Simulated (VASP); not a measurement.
# P2W: zone-centre modes, functional by functional, part 2 of 3

How much do the zone-centre frequencies of P2W depend on the functional? The starting structure is a measured crystal structure from the Crystallography Open Database.

VASP 6.6.1.

## (2) Modes with LDA (continued)

Level of this step: LDA; plane waves and PAW (W, P) (VASP).

OUTCAR, selected parts (step 2):

```text
ion  position               nearest neighbor table
   1  0.093  0.907  0.500-   5 2.46   5 2.46   6 2.47   6 2.47   3 2.47   4 2.47   4 2.47   2 3.22
                             2 3.22
   2  0.907  0.093  0.000-   6 2.46   6 2.46   5 2.47   5 2.47   4 2.47   3 2.47   3 2.47   1 3.22
                             1 3.22
   3  0.297  0.703  0.300-   5 2.15   1 2.47   2 2.47   2 2.47
   4  0.703  0.297  0.800-   6 2.15   2 2.47   1 2.47   1 2.47
   5  0.430  0.570  0.617-   3 2.15   1 2.46   1 2.46   2 2.47   2 2.47   6 2.92   6 2.92
   6  0.570  0.430  0.117-   4 2.15   2 2.46   2 2.46   1 2.47   1 2.47   5 2.92   5 2.92

  LATTYP: Found a base centered orthorhombic cell.
 ALAT       =     3.1320166398
 B/A-ratio  =     3.5384826449
 C/A-ratio  =     1.5747553181

 Subroutine GETGRP returns: Found  4 space group operations
 (whereof  2 operations were pure point group operations)

The static configuration has the point symmetry C_1h.
 The point group associated with its full space group is C_2v.

 Found    215 irreducible k-points:

   k-points           NKPTS =    215   k-points in BZ     NKDIM =    215   number of bands    NBANDS=     22

   dimension x,y,z NGX =    40 NGY =   40 NGZ =   36
   dimension x,y,z NGXF=    80 NGYF=   80 NGZF=   72

   ENCUT  =  450.0 eV  33.07 Ry    5.75 a.u.   9.96  9.96  8.53*2*pi/ulx,y,z

   NELECT =      32.0000    total number of electrons

 k-points in reciprocal lattice and weights: Automatic mesh
   0.00000000  0.00000000  0.00000000       0.001
   0.08333333  0.00000000  0.00000000       0.003
   0.16666667  0.00000000  0.00000000       0.003
   0.25000000 -0.00000000  0.00000000       0.003
   0.33333333 -0.00000000  0.00000000       0.003
   0.41666667 -0.00000000  0.00000000       0.003
   0.50000000 -0.00000000  0.00000000       0.002
   0.08333333  0.08333333  0.00000000       0.002
   0.16666667  0.08333333  0.00000000       0.003
[...]
-0.41666667  0.41666667  0.50000000       0.002
   0.50000000  0.50000000  0.50000000       0.001

 average (electrostatic) potential at core
       1 -36.4131       2 -36.4131       3 -80.5537       4 -80.5537       5 -80.8352
       6 -80.8352

  Total        0.0032364      0.0010282      0.0031955      0.0000000      0.0000000      0.0000000
  in kB        0.0605760      0.0192443      0.0598110      0.0000000      0.0000000      0.0000000
  external PRESSURE =       0.0465437 kB  Pullay stress =       0.0000000 kB

  energy-cutoff  :      450.00
  volume of cell :       85.60
      direct lattice vectors                 reciprocal lattice vectors
     1.566008320 -5.541293262  0.000000000     0.319283106 -0.090231644  0.000000000
     1.566008320  5.541293262  0.000000000     0.319283106  0.090231644  0.000000000
     0.000000000  0.000000000  4.932159860     0.000000000  0.000000000  0.202750930

 POSITION                                       TOTAL-FORCE (eV/Angst)
 -----------------------------------------------------------------------------------
      1.56601      4.50900      2.46668         0.000000      0.000273     -0.000234
      1.56601     -4.50900      0.00060         0.000000     -0.000273     -0.000234
      1.56601      2.24824      1.47844         0.000000     -0.000005     -0.001010
      1.56601     -2.24824      3.94452         0.000000      0.000005     -0.001010
      1.56601      0.77771      3.04375         0.000000      0.001144      0.001244
      1.56601     -0.77771      0.57767         0.000000     -0.001144      0.001244
 -----------------------------------------------------------------------------------
    total drift:                               -0.000000     -0.000000      0.000592

 Eigenvectors and eigenvalues of the dynamical matrix
 ----------------------------------------------------

   1 f  =   16.305328 THz   102.449396 2PiTHz  543.887189 cm-1    67.433387 meV
             X         Y         Z           dx          dy          dz
      1.566008  4.509004  2.466679    -0.000000   -0.034205   -0.030079
      1.566008 -4.509004  0.000599     0.000000   -0.034205    0.030079
      1.566008  2.248238  1.478438    -0.000000   -0.309431    0.319254
      1.566008 -2.248238  3.944518    -0.000000   -0.309431   -0.319254
      1.566008  0.777706  3.043753     0.000000    0.392780   -0.382072
      1.566008 -0.777706  0.577673    -0.000000    0.392780    0.382072

   2 f  =   15.420454 THz    96.889569 2PiTHz  514.370974 cm-1    63.773844 meV
             X         Y         Z           dx          dy          dz
      1.566008  4.509004  2.466679    -0.000000   -0.031490    0.022986
      1.566008 -4.509004  0.000599    -0.000000    0.031490    0.022986
      1.566008  2.248238  1.478438     0.000000   -0.289585    0.331105
      1.566008 -2.248238  3.944518    -0.000000    0.289585    0.331105
      1.566008  0.777706  3.043753     0.000000    0.393929   -0.387053
      1.566008 -0.777706  0.577673    -0.000000   -0.393929   -0.387053

   3 f  =   13.619906 THz    85.576394 2PiTHz  454.311166 cm-1    56.327380 meV
             X         Y         Z           dx          dy          dz
      1.566008  4.509004  2.466679    -0.000000   -0.042679    0.014909
      1.566008 -4.509004  0.000599    -0.000000   -0.042679   -0.014909
      1.566008  2.248238  1.478438     0.000000    0.406759    0.339375
      1.566008 -2.248238  3.944518     0.000000    0.406759   -0.339375
      1.566008  0.777706  3.043753     0.000000   -0.302784   -0.354471
      1.566008 -0.777706  0.577673     0.000000   -0.302784    0.354471

   4 f  =   11.964884 THz    75.177584 2PiTHz  399.105574 cm-1    49.482762 meV
             X         Y         Z           dx          dy          dz
      1.566008  4.509004  2.466679     0.000000   -0.033602    0.118137
      1.566008 -4.509004  0.000599     0.000000    0.033602    0.118137
      1.566008  2.248238  1.478438    -0.000000   -0.555666   -0.402416
      1.566008 -2.248238  3.944518    -0.000000    0.555666   -0.402416
      1.566008  0.777706  3.043753    -0.000000    0.032790    0.114614
      1.566008 -0.777706  0.577673    -0.000000   -0.032790    0.114614

   5 f  =   11.054600 THz    69.458102 2PiTHz  368.741775 cm-1    45.718133 meV
             X         Y         Z           dx          dy          dz
      1.566008  4.509004  2.466679     0.000000    0.231449   -0.145109
      1.566008 -4.509004  0.000599     0.000000    0.231449    0.145109
      1.566008  2.248238  1.478438    -0.000000   -0.259378   -0.334506
      1.566008 -2.248238  3.944518     0.000000   -0.259378    0.334506
      1.566008  0.777706  3.043753    -0.000000   -0.304497   -0.391772
      1.566008 -0.777706  0.577673    -0.000000   -0.304497    0.391772

   6 f  =   10.810006 THz    67.921269 2PiTHz  360.582979 cm-1    44.706571 meV
             X         Y         Z           dx          dy          dz
      1.566008  4.509004  2.466679     0.000000   -0.111364   -0.142080
      1.566008 -4.509004  0.000599     0.000000    0.111364   -0.142080
      1.566008  2.248238  1.478438    -0.000000    0.130535   -0.054844
      1.566008 -2.248238  3.944518    -0.000000   -0.130535   -0.054844
      1.566008  0.777706  3.043753    -0.000000    0.535372    0.400926
      1.566008 -0.777706  0.577673     0.000000   -0.535372    0.400926

   7 f  =    9.912607 THz    62.282744 2PiTHz  330.648962 cm-1    40.995228 meV
             X         Y         Z           dx          dy          dz
      1.566008  4.509004  2.466679    -0.305368    0.000000    0.000000
      1.566008 -4.509004  0.000599    -0.305368    0.000000   -0.000000
      1.566008  2.248238  1.478438     0.117028   -0.000000    0.000000
      1.566008 -2.248238  3.944518     0.117028   -0.000000    0.000000
      1.566008  0.777706  3.043753     0.626941   -0.000000    0.000000
      1.566008 -0.777706  0.577673     0.626941   -0.000000    0.000000

   8 f  =    8.837813 THz    55.529616 2PiTHz  294.797703 cm-1    36.550240 meV
             X         Y         Z           dx          dy          dz
      1.566008  4.509004  2.466679    -0.000000    0.261649    0.206168
      1.566008 -4.509004  0.000599     0.000000    0.261649   -0.206168
      1.566008  2.248238  1.478438    -0.000000   -0.328659    0.371022
      1.566008 -2.248238  3.944518     0.000000   -0.328659   -0.371022
      1.566008  0.777706  3.043753    -0.000000   -0.308832    0.219051
      1.566008 -0.777706  0.577673     0.000000   -0.308832   -0.219051

   9 f  =    8.784986 THz    55.197695 2PiTHz  293.035593 cm-1    36.331767 meV
             X         Y         Z           dx          dy          dz
      1.566008  4.509004  2.466679     0.014255    0.000000    0.000000
      1.566008 -4.509004  0.000599    -0.014255    0.000000   -0.000000
      1.566008  2.248238  1.478438     0.143247   -0.000000    0.000000
      1.566008 -2.248238  3.944518    -0.143247   -0.000000   -0.000000
      1.566008  0.777706  3.043753     0.692298   -0.000000    0.000000
      1.566008 -0.777706  0.577673    -0.692298   -0.000000   -0.000000

  10 f  =    8.639369 THz    54.282755 2PiTHz  288.178322 cm-1    35.729542 meV
             X         Y         Z           dx          dy          dz
      1.566008  4.509004  2.466679    -0.000000   -0.123716    0.299821
      1.566008 -4.509004  0.000599    -0.000000    0.123716    0.299821
      1.566008  2.248238  1.478438    -0.000000    0.298568   -0.394068
      1.566008 -2.248238  3.944518    -0.000000   -0.298568   -0.394068
      1.566008  0.777706  3.043753    -0.000000    0.192678   -0.336518
      1.566008 -0.777706  0.577673     0.000000   -0.192678   -0.336518

  11 f  =    7.838261 THz    49.249248 2PiTHz  261.456251 cm-1    32.416429 meV
             X         Y         Z           dx          dy          dz
      1.566008  4.509004  2.466679     0.115367    0.000000   -0.000000
      1.566008 -4.509004  0.000599    -0.115367    0.000000   -0.000000
      1.566008  2.248238  1.478438     0.682686   -0.000000    0.000000
      1.566008 -2.248238  3.944518    -0.682686   -0.000000    0.000000
      1.566008  0.777706  3.043753    -0.143634   -0.000000    0.000000
      1.566008 -0.777706  0.577673     0.143634   -0.000000    0.000000

  12 f  =    7.827355 THz    49.180725 2PiTHz  261.092474 cm-1    32.371327 meV
             X         Y         Z           dx          dy          dz
      1.566008  4.509004  2.466679    -0.181012   -0.000000   -0.000000
      1.566008 -4.509004  0.000599    -0.181012   -0.000000    0.000000
      1.566008  2.248238  1.478438     0.650613    0.000000   -0.000000
      1.566008 -2.248238  3.944518     0.650613    0.000000   -0.000000
      1.566008  0.777706  3.043753    -0.209613    0.000000   -0.000000
      1.566008 -0.777706  0.577673    -0.209613    0.000000   -0.000000

  13 f  =    5.295724 THz    33.274018 2PiTHz  176.646354 cm-1    21.901347 meV
             X         Y         Z           dx          dy          dz
      1.566008  4.509004  2.466679    -0.000000    0.685691    0.037900
      1.566008 -4.509004  0.000599     0.000000   -0.685691    0.037900
      1.566008  2.248238  1.478438     0.000000    0.034540   -0.084508
      1.566008 -2.248238  3.944518    -0.000000   -0.034540   -0.084508
      1.566008  0.777706  3.043753    -0.000000    0.141412   -0.007746
      1.566008 -0.777706  0.577673    -0.000000   -0.141412   -0.007746
    [... 43 further lines ...]
      1.566008  0.777706  3.043753    -0.000000   -0.000014   -0.251014
      1.566008 -0.777706  0.577673    -0.000000    0.000014   -0.251014

 ELASTIC MODULI CONTR FROM IONIC RELAXATION (kBar)
 Direction    XX          YY          ZZ          XY          YZ          ZX
 --------------------------------------------------------------------------------
 XX        -265.3519     67.6576   -175.8601     -0.0000      0.0000      0.0000
 YY          67.6576   -298.7843    -63.0287      0.0000     -0.0000      0.0000
 ZZ        -175.8601    -63.0287   -516.4645      0.0000      0.0000      0.0000
 XY          -0.0000      0.0000      0.0000   -190.0500      0.0000      0.0000
 YZ           0.0000     -0.0000      0.0000      0.0000   -317.9363      0.0000
 ZX           0.0000      0.0000      0.0000      0.0000      0.0000   -277.8789
 --------------------------------------------------------------------------------
```

Energies printed during the response cycles are not total energies of the cell. The data set W keeps the semicore shell frozen, which is cheaper and a little less accurate.

LDA: the zone-centre modes are at the top B2 (5) 543.9, A1 (5) 514.4, B2 (4) 454.3, A1 (4) 399.1 cm⁻¹, at the bottom A1 (2) 288.2, A1 (1) 176.6, B2 (1) 173.8, A2 (1) 166.8 cm⁻¹, with 5 more of the listed ones between (levels within 1 cm⁻¹ of another are left out).

## (3) Modes with LDA at the measured cell

The atoms were first relaxed in the fixed cell, in a run that isn't shown.

Input file INCAR:

```
SYSTEM = P2W
PREC = Accurate
ENCUT = 450
EDIFF = 1E-08
NELM = 100
ISMEAR = 1
SIGMA = 0.15
LREAL = .FALSE.
ALGO = Normal
GGA = CA
NBANDS = 22
LORBIT = 11
LWAVE = .FALSE.
LCHARG = .FALSE.
KPAR = 4
IBRION = 8
ISIF = 2
```

Input file POSCAR:

```
P2W
1.0
    1.5824500000     -5.5799500000      0.0000000000
    1.5824500000      5.5799500000      0.0000000000
    0.0000000000      0.0000000000      4.9732000000
W P
2 4
Direct
    0.0932520372      0.9067479628      0.4995329740
    0.9067479628      0.0932520372      0.9995329740
    0.2981797144      0.7018202856      0.2998695751
    0.7018202856      0.2981797144      0.7998695751
    0.4305931043      0.5694068957      0.6175974510
    0.5694068957      0.4305931043      0.1175974510
```

Input file KPOINTS:

```
Automatic mesh
0
Gamma
12 12 8
0 0 0
```

The projector-augmented-wave data sets are W and P (LDA family, release 64).

Command:

```bash
mpirun -np 4 vasp_std
```

Output:

```text
[... set-up lines as in an earlier step ...]
 entering main loop
       N       E                     dE             d eps       ncg     rms          rms(c)
DAV:   1     0.965447501230E+02    0.96545E+02   -0.12873E+04  9460   0.115E+03
DAV:   2    -0.487270419343E+02   -0.14527E+03   -0.13655E+03 12106   0.233E+02
DAV:   3    -0.573149824058E+02   -0.85879E+01   -0.83055E+01 12984   0.521E+01
DAV:   4    -0.574921876530E+02   -0.17721E+00   -0.17614E+00 12632   0.780E+00
[...]
DAV:  14    -0.555242916139E+02    0.39055E-06   -0.22520E-06 13016   0.805E-03    0.256E-03
DAV:  15    -0.555242915880E+02    0.25862E-07   -0.17377E-07 11910   0.265E-03    0.112E-03
DAV:  16    -0.555242915854E+02    0.26284E-08   -0.18449E-08  8914   0.771E-04
   1 F= -.55524292E+02 E0= -.55524232E+02  d E =-.178847E-03
 Linear response reoptimize wavefunctions to high precision
DAV:   1    -0.555242915851E+02    0.29468E-09   -0.74000E-09 10414   0.407E-04
DAV:   2    -0.555242915851E+02   -0.33197E-10   -0.43820E-10  7184   0.135E-04
 Linear response DOF=           9
 Linear response progress:
[...]
RMM:  10    -0.577904181109E-01   -0.31679E-06   -0.70470E-08 26030   0.170E-04    0.414E-05
RMM:  11    -0.577903837911E-01    0.34320E-07   -0.15619E-07 26945   0.669E-05    0.155E-05
RMM:  12    -0.577903747198E-01    0.90713E-08   -0.38360E-08 27228   0.352E-05    0.333E-06
 first order change of Fermi-energy   0.34627E+00
 force on displaced ion       5 direction 2 :   0.000 -17.985   3.185
 Linear response progress:
  Degree of freedom:   9/  9
       N       E                     dE             d eps       ncg     rms          rms(c)
RMM:   1    -0.655445483538E-01   -0.65545E-01    0.79255E-03 37037   0.148E+00
RMM:   2    -0.563469185173E-01    0.91976E-02   -0.49636E-03 23095   0.396E-01    0.254E-01
RMM:   3    -0.563506309920E-01   -0.37125E-05   -0.12012E-03 23733   0.142E-01    0.194E-01
RMM:   4    -0.563682691710E-01   -0.17638E-04   -0.21324E-04 23544   0.586E-02    0.103E-01
[...]
RMM:  11    -0.564628793700E-01    0.71936E-07   -0.18928E-07 26934   0.785E-05    0.160E-05
RMM:  12    -0.564629100530E-01   -0.30683E-07   -0.10496E-07 27098   0.387E-05    0.465E-06
RMM:  13    -0.564629153627E-01   -0.53097E-08   -0.29138E-08 28131   0.274E-05    0.189E-06
 first order change of Fermi-energy   0.20936E+00
 force on displaced ion       5 direction 3 :   0.000   3.184 -17.855
 Linear response finished
```

It took 20 min on 4 MPI ranks of Intel Xeon 6975P-C (Granite Rapids), shared host; peak memory 6.8 GiB; 81 min of CPU time.

Parts of OUTCAR (step 3):

```text
  Total       -2.9684776     -2.9212585     -2.6773725      0.0000000      0.0000000      0.0000000
  in kB      -54.1524531    -53.2910592    -48.8419684      0.0000000      0.0000000      0.0000000
  external PRESSURE =     -52.0951602 kB  Pullay stress =       0.0000000 kB

 POSITION                                       TOTAL-FORCE (eV/Angst)
 -----------------------------------------------------------------------------------
      1.58245      4.53927      2.48428         0.000000     -0.001107      0.001133
      1.58245     -4.53927      4.97088         0.000000      0.001107      0.001133
      1.58245      2.25229      1.49131         0.000000      0.001541      0.000191
      1.58245     -2.25229      3.97791         0.000000     -0.001541      0.000191
      1.58245      0.77457      3.07144         0.000000     -0.001214     -0.001324
      1.58245     -0.77457      0.58484         0.000000      0.001214     -0.001324
 -----------------------------------------------------------------------------------
    total drift:                               -0.000000     -0.000000     -0.000697

[... 1 part as in an earlier step ...]

[... 1 further part left out ...]
```

With LDA at the measured cell the compared modes are at the top B2 (5) 526.7, A1 (5) 497.6 cm⁻¹, at the bottom B2 (1) 169.2, A2 (1) 160.8 cm⁻¹, with 9 more of the listed ones between; the largest shift among the levels compared is -17.2 cm⁻¹, in B2 (5), from LDA.

[end of part 2 of 3]

[Lines on the potential files, build, host, timing and source positions are cut from VASP's logs without a mark.]

[Logs are printed without paths, hosts, clocks, repeated set-up lines and the standing remarks that a program may print on its own settings, such as how far it seeks lower states.]

[Hosts, paths, dates, database ids (printed as entryN), source tags and the programs' standing remarks are cut or masked in the printed files.]
